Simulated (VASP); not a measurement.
NaVF3:

```
Na V F
1.0
     4.16784    0.00000    0.00000
     0.00000    4.16784    0.00000
     0.00000    0.00000    4.16784
Na V F
1 1 3
Cartesian
  0.0000 0.0000 0.0000
  2.0839 2.0839 2.0839
  0.0000 2.0839 2.0839
  2.0839 0.0000 2.0839
  2.0839 2.0839 0.0000
```

* Program: VASP 6.6.1
* Task: relaxation of cell and atoms
* Functional: PBEsol
* Dispersion: D3(BJ)
* Potentials or basis: VASP PAW PBE potentials, release 64 (Na_pv, V_sv, F)
* Cutoff: 600 eV
* k mesh: 6 × 6 × 6
* Occupations: fermi-dirac, width 0.1 eV
* Spin: collinear spin, ferromagnetic start
* Starting moments: [0.0, 1.0, 0.0, 0.0, 0.0] μB

At the start: pressure -7.1 GPa; volume 14.48 Å³/atom.

How do energy, volume and symmetry change on relaxing?

Over 3 steps the energy falls by 35.9 meV/atom and the volume is 13.02 Å³/atom (-10.1 %); space group Pm-3m (No. 221, to 0.1 Å) before and after; moment 2.94 μB per cell.

Step by step:
| step | energy change (eV) | largest force (eV/Å) | pressure (GPa) | volume (Å³) |
| --- | --- | --- | --- | --- |
| 1 | 0.0000 | 0.0000 | -7.08 | 72.40 |
| 2 | -0.1769 | 0.0000 | -1.07 | 65.90 |
| 3 | -0.1797 | 0.0000 | 0.00 | 65.08 |

Final structure:
```
CELL_PARAMETERS angstrom
4.02241 0.00000 0.00000
0.00000 4.02241 0.00000
0.00000 0.00000 4.02241
ATOMIC_POSITIONS crystal
Na 0.00000 0.00000 0.00000
V 0.50000 0.50000 0.50000
F 0.00000 0.50000 0.50000
F 0.50000 0.00000 0.50000
F 0.50000 0.50000 0.00000
```

Caveat: the PAW data sets were made with another functional, which shifts forces and pressure a little.

Time and hardware: the PBEsol+D3(BJ) cell relaxation behind this (5 atoms in its input) took 4.1 min of wall time on one MPI rank of Intel Xeon 6975P-C (Granite Rapids). Launch command: `mpirun -np 1 vasp_std > vasp.out`. The host was shared, so the time is rough.
